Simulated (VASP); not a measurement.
# Ag3Sb (P-6m2) in VASP: a series of runs, part 2 of 2

VASP 6.6.1.

### 3 Single point, r2SCAN

This run uses another cell than the first one, of 20.16 Å³/atom, 1.032 times its volume.

File POSCAR:

```
Ag3Sb
1.0
    3.1220941295      0.0000000000      0.0000000000
   -1.5610520312      2.7038104562      0.0000000000
    0.0000000000      0.0000000000      9.5510240958
Ag Sb
3 1
Direct
    0.0000000000      0.0000000000      0.5000000000
    0.3333333333      0.6666666667      0.2644800000
    0.3333333333      0.6666666667      0.7355200000
    0.0000000000      0.0000000000      0.0000000000
```

File INCAR.step1:

```
ALGO     = Normal         # electronic algorithm
EDIFF    = 1E-4           # SCF threshold, eV
ENCUT    = 520            # plane-wave cutoff, eV
GGA      = PE             # functional
ISMEAR   = -1             # smearing method
LASPH    = T              # aspherical terms in the spheres
LCHARG   = F              # write CHGCAR
LREAL    = F              # projectors in reciprocal space
LWAVE    = T              # write WAVECAR
NBANDS   = 27             # bands
NELM     = 100            # most SCF steps
PREC     = Accurate       # precision mode
SIGMA    = 0.1            # smearing width, eV
```

File INCAR.step2:

```
ALGO     = Normal         # electronic algorithm
EDIFF    = 1E-7           # SCF threshold, eV
ENCUT    = 520            # plane-wave cutoff, eV
ISIF     = 2              # what is computed and relaxed
ISMEAR   = -1             # smearing method
ISTART   = 1            
LASPH    = T              # aspherical terms in the spheres
LCHARG   = T              # write CHGCAR
LELF     = T              # ELF
LMIXTAU  = T            
LREAL    = F              # projectors in reciprocal space
LVHAR    = T            
LWAVE    = F              # write WAVECAR
METAGGA  = R2SCAN         # meta-GGA
NBANDS   = 27             # bands
NELM     = 100            # most SCF steps
PREC     = Accurate       # precision mode
SIGMA    = 0.1            # smearing width, eV
```

File KPOINTS:

```
k-points
0
Gamma
  8 8 3
```

Potentials or basis: VASP PAW PBE potentials, release 64 (Ag, Sb).

On the command line:

```sh
> cat potpaw_PBE.64/Ag/POTCAR potpaw_PBE.64/Sb/POTCAR > POTCAR
> cp INCAR.step1 INCAR
> mpirun -np 1 vasp_std > vasp.out
> cp INCAR.step2 INCAR
> mpirun -np 1 vasp_std > vasp.out
```

OUTCAR:

```text
EDIFF = 1E-7
   ENCUT = 520
   ISIF = 2
   ISMEAR = -1
   ISTART = 1
   LASPH = T
   LREAL = F
   METAGGA = R2SCAN
   NELM = 100
   PREC = Accurate

 ion  position               nearest neighbor table
   1  0.000  0.000  0.500-   2 2.88   3 2.88   2 2.88   3 2.88   2 2.88   3 2.88
   2  0.333  0.667  0.264-   1 2.88   1 2.88   1 2.88   4 3.10   4 3.10   4 3.10
   3  0.333  0.667  0.736-   1 2.88   1 2.88   1 2.88   4 3.10   4 3.10   4 3.10
   4  0.000  0.000  0.000-   2 3.10   3 3.10   2 3.10   3 3.10   2 3.10   3 3.10

  LATTYP: Found a hexagonal cell.
 ALAT       =     3.1220941295
 C/A-ratio  =     3.0591723695

  Lattice vectors:

 A1 = (   3.1220941295,   0.0000000000,   0.0000000000)
 A2 = (  -1.5610520312,   2.7038104562,   0.0000000000)
 A3 = (   0.0000000000,   0.0000000000,   9.5510240958)

Analysis of symmetry for initial positions (statically):
=====================================================================
 Subroutine PRICEL returns:
 Original cell was already a primitive cell.

 Routine SETGRP: Setting up the symmetry group for a
 hexagonal supercell.

 Subroutine GETGRP returns: Found 12 space group operations
 (whereof 12 operations were pure point group operations)
 out of a pool of 24 trial point group operations.

The static configuration has the point symmetry D_3h.

Analysis of symmetry for dynamics (positions and initial velocities):
=====================================================================
 Subroutine PRICEL returns:
 Original cell was already a primitive cell.

 Routine SETGRP: Setting up the symmetry group for a
 hexagonal supercell.

 Subroutine GETGRP returns: Found 12 space group operations
 (whereof 12 operations were pure point group operations)
 out of a pool of 24 trial point group operations.
[... 115 lines left out ...]
   ISMEAR =    -1;   SIGMA  =   0.10  broadening in eV -4-tet -1-fermi 0-gaus
   EFERMI_NEDOS =   21; number of points for ismear=-14 and -15
   IALGO  =     38    algorithm
   IMIX   =      4    mixing-type and parameters
     AMIX     =   0.40;   BMIX     =  1.00
     AMIX_MAG =   1.60;   BMIX_MAG =  1.00
  volume/ion in A,a.u.               =      20.16       136.02
  Fermi-wavevector in a.u.,A,eV,Ry     =   1.274027  2.407562 22.084226  1.623145
  Thomas-Fermi vector in A             =   2.406818
   LORBIT       =      0    0 simple, 1 ext, 2 COOP (PROOUT), +10 PAW based schemes
   METAGGA = R2SCAN    functional components
   LHFCALC =     F    Hartree Fock is set to
   AEXX    =    0.0000 exact exchange contribution
   IVDW    =     0    specifies the selected vdW correction
   LEPSILON=     F    determine dielectric tensor
   LRPA    =     F    only Hartree local field effects (RPA)
 non-spin polarized calculation
  energy-cutoff  :      520.00
  volume of cell :       80.63
 maximum number of plane-waves:      2184
 NGX is ok and might be reduce to    24
   NGX = 11   NGY = 11   NGZ = 35

 number of electron      38.0000001 magnetization

 Free energy of the ion-electron system (eV)
  ---------------------------------------------------
  ext. energy  EPLUGINS =         0.00000000
  ---------------------------------------------------
  free energy    TOTEN  =       -89.09331754 eV

  energy without entropy =      -89.02520034  energy(sigma->0) =      -89.05925894

 E-fermi :   8.1853     XC(G=0): -11.9910

 val. band max:        8.1500686719   @ k =   0.2500  -0.0000   0.3333
 cond. band min:       8.2010560746   @ k =   0.2500   0.2500   0.3333
 fundamental gap:      0.0509874026
 Fermi energy:         8.1852965586

 k-point     1 :       0.0000    0.0000    0.0000
  band No.  band energies     occupation
      1      -5.3554      2.00000
      2       1.3196      2.00000
      3       1.6498      2.00000
      4       2.0894      2.00000
      5       2.7149      2.00000
      6       3.1191      2.00000
[... 589 lines left out ...]
     26      14.2862      0.00000
     27      15.6403      0.00000

------------------------ aborting loop because EDIFF is reached ----------------------------------------

  FORCE on cell =-STRESS in cart. coord.  units (eV):
  Direction    XX          YY          ZZ          XY          YZ          ZX
  --------------------------------------------------------------------------------------
  -------------------------------------------------------------------------------------
  Total       -0.2157406     -0.2157403     -0.2334724      0.0000004      0.0000000     -0.0000000
  in kB       -4.2871666     -4.2871591     -4.6395295      0.0000079      0.0000000     -0.0000000
  external PRESSURE =      -4.4046184 kB  Pullay stress =       0.0000000 kB

 VOLUME and BASIS-vectors are now :
 -----------------------------------------------------------------------------
  energy-cutoff  :      520.00
  volume of cell :       80.63
      direct lattice vectors                 reciprocal lattice vectors
     3.122094130  0.000000000  0.000000000     0.320297838  0.184924794  0.000000000
    -1.561052031  2.703810456  0.000000000     0.000000000  0.369848411  0.000000000
     0.000000000  0.000000000  9.551024096     0.000000000  0.000000000  0.104700814

 POSITION                                       TOTAL-FORCE (eV/Angst)
 -----------------------------------------------------------------------------------
      0.00000      0.00000      4.77551        -0.000000      0.000000      0.000000
     -0.00000      1.80254      2.52605        -0.000000     -0.000000      0.174836
     -0.00000      1.80254      7.02497         0.000000     -0.000000     -0.174836
      0.00000      0.00000      0.00000         0.000000      0.000000      0.000000
 -----------------------------------------------------------------------------------
    total drift:                               -0.000021      0.000010     -0.000000

  FREE ENERGIE OF THE ION-ELECTRON SYSTEM (eV)
  ---------------------------------------------------
  free  energy   TOTEN  =       -89.0933175396 eV

  energy  without entropy=      -89.0252003430  energy(sigma->0) =      -89.05925894
```

OUTCAR.step1:

```text
EDIFF = 1E-4
   ENCUT = 520
   GGA = PE
   ISMEAR = -1
   LASPH = T
[... 822 lines left out ...]
      0.00000      0.00000      4.77551         0.000000      0.000000      0.000000
     -0.00000      1.80254      2.52605        -0.000000     -0.000000      0.063521
     -0.00000      1.80254      7.02497         0.000000     -0.000000     -0.063521
      0.00000      0.00000      0.00000         0.000000      0.000000      0.000000
 -----------------------------------------------------------------------------------
    total drift:                               -0.000020      0.000009     -0.000000

  FREE ENERGIE OF THE ION-ELECTRON SYSTEM (eV)
  ---------------------------------------------------
  free  energy   TOTEN  =       -11.7912945084 eV

  energy  without entropy=      -11.7189906765  energy(sigma->0) =      -11.75514259
```

Run time: 78 s. Hardware: 1 thread of Intel Xeon 6975P-C (Granite Rapids), shared host; peak memory 0.21 GiB.

Results:

```
Free energy            : -89.0933 eV
Pressure               : -0.4 GPa
Largest force          : 0.175 eV/Å
Band gap on the k mesh : none (metal or under the smearing width)
```

Forces in eV/Å, atoms in the order of the input:
```
Ag   0.000  0.000  0.000
Ag   0.000  0.000  0.175
Ag   0.000  0.000 -0.175
Sb   0.000  0.000  0.000
```

Caveat: the PAW data sets were made with another functional, which shifts forces and pressure a little.

### 4 Single point, r2SCAN

This run uses another cell than the first one, of 20.77 Å³/atom, 1.063 times its volume.

File POSCAR:

```
Ag3Sb
1.0
    3.1536325684      0.0000000000      0.0000000000
   -1.5768213008      2.7311235216      0.0000000000
    0.0000000000      0.0000000000      9.6475056167
Ag Sb
3 1
Direct
    0.0000000000      0.0000000000      0.5000000000
    0.3333333333      0.6666666667      0.2644800000
    0.3333333333      0.6666666667      0.7355200000
    0.0000000000      0.0000000000      0.0000000000
```

File INCAR.step1:

```
  ALGO = Normal
  EDIFF = 1E-4
  ENCUT = 520
  GGA = PE
  ISMEAR = -1
  LASPH = True
  LCHARG = False
  LREAL = False
  LWAVE = True
  NBANDS = 27
  NELM = 60
  PREC = Accurate
  SIGMA = 0.1
```

File INCAR.step2:

```
  ALGO = Normal
  EDIFF = 1E-7
  ENCUT = 520
  ISIF = 2
  ISMEAR = -1
  ISTART = 1
  LASPH = True
  LCHARG = True
  LELF = True
  LMIXTAU = True
  LREAL = False
  LVHAR = True
  LWAVE = False
  METAGGA = R2SCAN
  NBANDS = 27
  NELM = 60
  PREC = Accurate
  SIGMA = 0.1
```

KPOINTS is that of step 3.

On the command line:

```sh
> cat potpaw_PBE.64/Ag/POTCAR potpaw_PBE.64/Sb/POTCAR > POTCAR
> cp INCAR.step1 INCAR
> mpirun -np 1 vasp_std > vasp.out
> cp INCAR.step2 INCAR
> mpirun -np 1 vasp_std > vasp.out
```

Run time: 81 s. Hardware: 1 thread of Intel Xeon 6975P-C (Granite Rapids), shared host; peak memory 0.22 GiB.

The run converged. Its results:

* Free energy: -89.0700 eV
* Pressure: -2.6 GPa
* Largest force: 0.194 eV/Å
* Band gap on the k mesh: none (metal or under the smearing width)

Forces on the atoms (eV/Å):
```
Ag   0.000  0.000  0.000
Ag   0.000  0.000  0.194
Ag   0.000  0.000 -0.194
Sb   0.000  0.000  0.000
```

Stress tensor (GPa, compression positive):
```
-2.50  0.00  0.00
 0.00 -2.50  0.00
 0.00  0.00 -2.84
```

Levels at points of the mesh, in eV from the Fermi level:
| k point | band 15 | band 16 | band 17 | band 18 | band 19 | band 20 | band 21 | band 22 | band 23 | band 24 |
| --- | --- | --- | --- | --- | --- | --- | --- | --- | --- | --- |
| (0.00, 0.00, 0.00) | -3.92 | -3.92 | -3.55 | -3.55 | -1.70 | 0.53 | 6.41 | 6.41 | 7.87 | 9.15 |
| (0.50, 0.00, 0.00) | -3.48 | -3.43 | -3.41 | -1.24 | 0.23 | 0.97 | 1.40 | 2.53 | 3.87 | 5.33 |

Caveat: the PAW data sets were made with another functional, which shifts forces and pressure a little. Spin-orbit coupling is left out, which matters for the levels of Sb.

### 5 Single point, r2SCAN

This run uses another cell than the first one, of 21.39 Å³/atom, 1.095 times its volume.

File POSCAR:

```
Ag3Sb
1.0
    3.1845525065      0.0000000000      0.0000000000
   -1.5922813190      2.7579009500      0.0000000000
    0.0000000000      0.0000000000      9.7420950370
Ag Sb
3 1
Direct
    0.0000000000      0.0000000000      0.5000000000
    0.3333333333      0.6666666667      0.2644800000
    0.3333333333      0.6666666667      0.7355200000
    0.0000000000      0.0000000000      0.0000000000
```

File INCAR.step1:

```
SYSTEM = Ag3Sb
PREC = Accurate
ENCUT = 520
ISMEAR = -1
SIGMA = 0.1
LREAL = .FALSE.
LASPH = .TRUE.
NELM = 80
NBANDS = 27
GGA = PE
ALGO = Normal
EDIFF = 1E-4
LWAVE = .TRUE.
LCHARG = .FALSE.
```

File INCAR.step2:

```
SYSTEM = Ag3Sb
PREC = Accurate
ENCUT = 520
EDIFF = 1E-7
ISMEAR = -1
SIGMA = 0.1
LREAL = .FALSE.
LASPH = .TRUE.
NELM = 80
ALGO = Normal
ISIF = 2
LWAVE = .FALSE.
LCHARG = .FALSE.
METAGGA = R2SCAN
LMIXTAU = .TRUE.
NBANDS = 27
ISTART = 1
```

File KPOINTS:

```
regular mesh
0
G
  8 8 3
  0 0 0
```

On the command line:

```sh
> cat potpaw_PBE.64/Ag/POTCAR potpaw_PBE.64/Sb/POTCAR > POTCAR
> cp INCAR.step1 INCAR
> mpirun -np 1 vasp_std > vasp.out
> cp INCAR.step2 INCAR
> mpirun -np 1 vasp_std > vasp.out
```

Wall time 82 s (1 thread of Intel Xeon 6975P-C (Granite Rapids), shared host); peak memory 0.22 GiB.

Results (log left out):

- Free energy: -89.0163 eV
- Pressure: -4.4 GPa
- Largest force: 0.208 eV/Å
- Band gap on the k mesh: none (metal or under the smearing width)

Forces in eV/Å, atoms in the order of the input:
```
Ag   0.000  0.000  0.000
Ag   0.000  0.000  0.208
Ag   0.000  0.000 -0.208
Sb   0.000  0.000  0.000
```

Stress tensor (GPa, compression positive):
```
-4.21  0.00  0.00
 0.00 -4.21  0.00
 0.00  0.00 -4.79
```

Levels at points of the mesh, in eV from the Fermi level:
```
           k point  band 16  band 17  band 18  band 19  band 20  band 21  band 22  band 23
(0.00, 0.00, 0.00)    -3.87    -3.52    -3.52    -1.62     0.52     6.19     6.19     7.70
(0.50, 0.00, 0.00)    -3.42    -3.38    -1.18     0.26     0.93     1.42     2.48     3.77
```

Caveat: the PAW data sets were made with another functional, which shifts forces and pressure a little.

### 6 Single point, r2SCAN

This run uses another cell than the first one, of 22.01 Å³/atom, 1.126 times its volume.

File POSCAR:

```
Ag3Sb
1.0
    3.2148834035      0.0000000000      0.0000000000
   -1.6074468158      2.7841682542      0.0000000000
    0.0000000000      0.0000000000      9.8348824789
Ag Sb
3 1
Direct
    0.0000000000      0.0000000000      0.5000000000
    0.3333333333      0.6666666667      0.2644800000
    0.3333333333      0.6666666667      0.7355200000
    0.0000000000      0.0000000000      0.0000000000
```

File INCAR.step1:

```
PREC     = Accurate       # precision mode
ENCUT    = 520            # plane-wave cutoff, eV
ISMEAR   = -1             # smearing method
SIGMA    = 0.1            # smearing width, eV
LREAL    = False          # projectors in reciprocal space
LASPH    = True           # aspherical terms in the spheres
NELM     = 60             # most SCF steps
NBANDS   = 27             # bands
GGA      = PE             # functional
ALGO     = Normal         # electronic algorithm
EDIFF    = 1E-4           # SCF threshold, eV
LWAVE    = True           # write WAVECAR
LCHARG   = False          # write CHGCAR
```

File INCAR.step2:

```
PREC     = Accurate       # precision mode
ENCUT    = 520            # plane-wave cutoff, eV
EDIFF    = 1E-6           # SCF threshold, eV
ISMEAR   = -1             # smearing method
SIGMA    = 0.1            # smearing width, eV
LREAL    = False          # projectors in reciprocal space
LASPH    = True           # aspherical terms in the spheres
NELM     = 60             # most SCF steps
ALGO     = Normal         # electronic algorithm
ISIF     = 2              # what is computed and relaxed
LWAVE    = False          # write WAVECAR
LCHARG   = False          # write CHGCAR
METAGGA  = R2SCAN         # meta-GGA
LMIXTAU  = True         
NBANDS   = 27             # bands
ISTART   = 1
```

File KPOINTS:

```
regular mesh
0
Gamma
  8 8 3
```

Potentials or basis: VASP PAW PBE potentials, release 64 (Ag, Sb).

On the command line:

```sh
> cat potpaw_PBE.64/Ag/POTCAR potpaw_PBE.64/Sb/POTCAR > POTCAR
> cp INCAR.step1 INCAR
> mpirun -np 1 vasp_std > vasp.out
> cp INCAR.step2 INCAR
> mpirun -np 1 vasp_std > vasp.out
```

Run time: 74 s. Hardware: 1 thread of Intel Xeon 6975P-C (Granite Rapids), shared host; peak memory 0.23 GiB.

It converged, with:

```yaml
Free_energy: -88.9375 eV
Pressure: -5.9 GPa
Largest_force: 0.217 eV/Å
Band_gap_on_the_k_mesh: none (metal or under the smearing width)
```

Forces on the atoms (eV/Å):
```
Ag   0.000  0.000  0.000
Ag   0.000  0.000  0.217
Ag   0.000  0.000 -0.217
Sb   0.000  0.000  0.000
```

Stress tensor (GPa, compression positive):
```
-5.62  0.00  0.00
 0.00 -5.62  0.00
 0.00  0.00 -6.38
```

Levels at points of the mesh, in eV from the Fermi level:
```csv
k point,band 17,band 18,band 19,band 20,band 21,band 22
"(0.00, 0.00, 0.00)",-3.50,-3.50,-1.55,0.50,5.98,5.98
"(0.50, 0.00, 0.00)",-3.35,-1.14,0.29,0.90,1.44,2.42
```

Caveat: the PAW data sets were made with another functional, which shifts forces and pressure a little. Spin-orbit coupling is left out, which matters for the levels of Sb.

### 7 Overview

```tsv
cell	gap on the mesh (eV)	pressure (GPa)	largest force (eV/Å)
P-6m2, 19.54 Å³/atom	none	2.2	0.15
P-6m2, 20.16 Å³/atom	none	-0.4	0.17
P-6m2, 20.77 Å³/atom	none	-2.6	0.19
P-6m2, 21.39 Å³/atom	none	-4.4	0.21
P-6m2, 22.01 Å³/atom	none	-5.9	0.22
```

Alike in all rows: task single point; level r2SCAN; potentials or basis VASP PAW PBE potentials, release 64 (Ag, Sb); no spin polarisation; k mesh 8 × 8 × 3; cutoff (eV) 520; smearing fermi-dirac 0.1 eV.

Every run on the cell as given and a fine mesh finds a metal.

Caveats: the PAW data sets were made with another functional, which shifts forces and pressure a little.

Absolute energies hang on the potentials; compare differences alone.
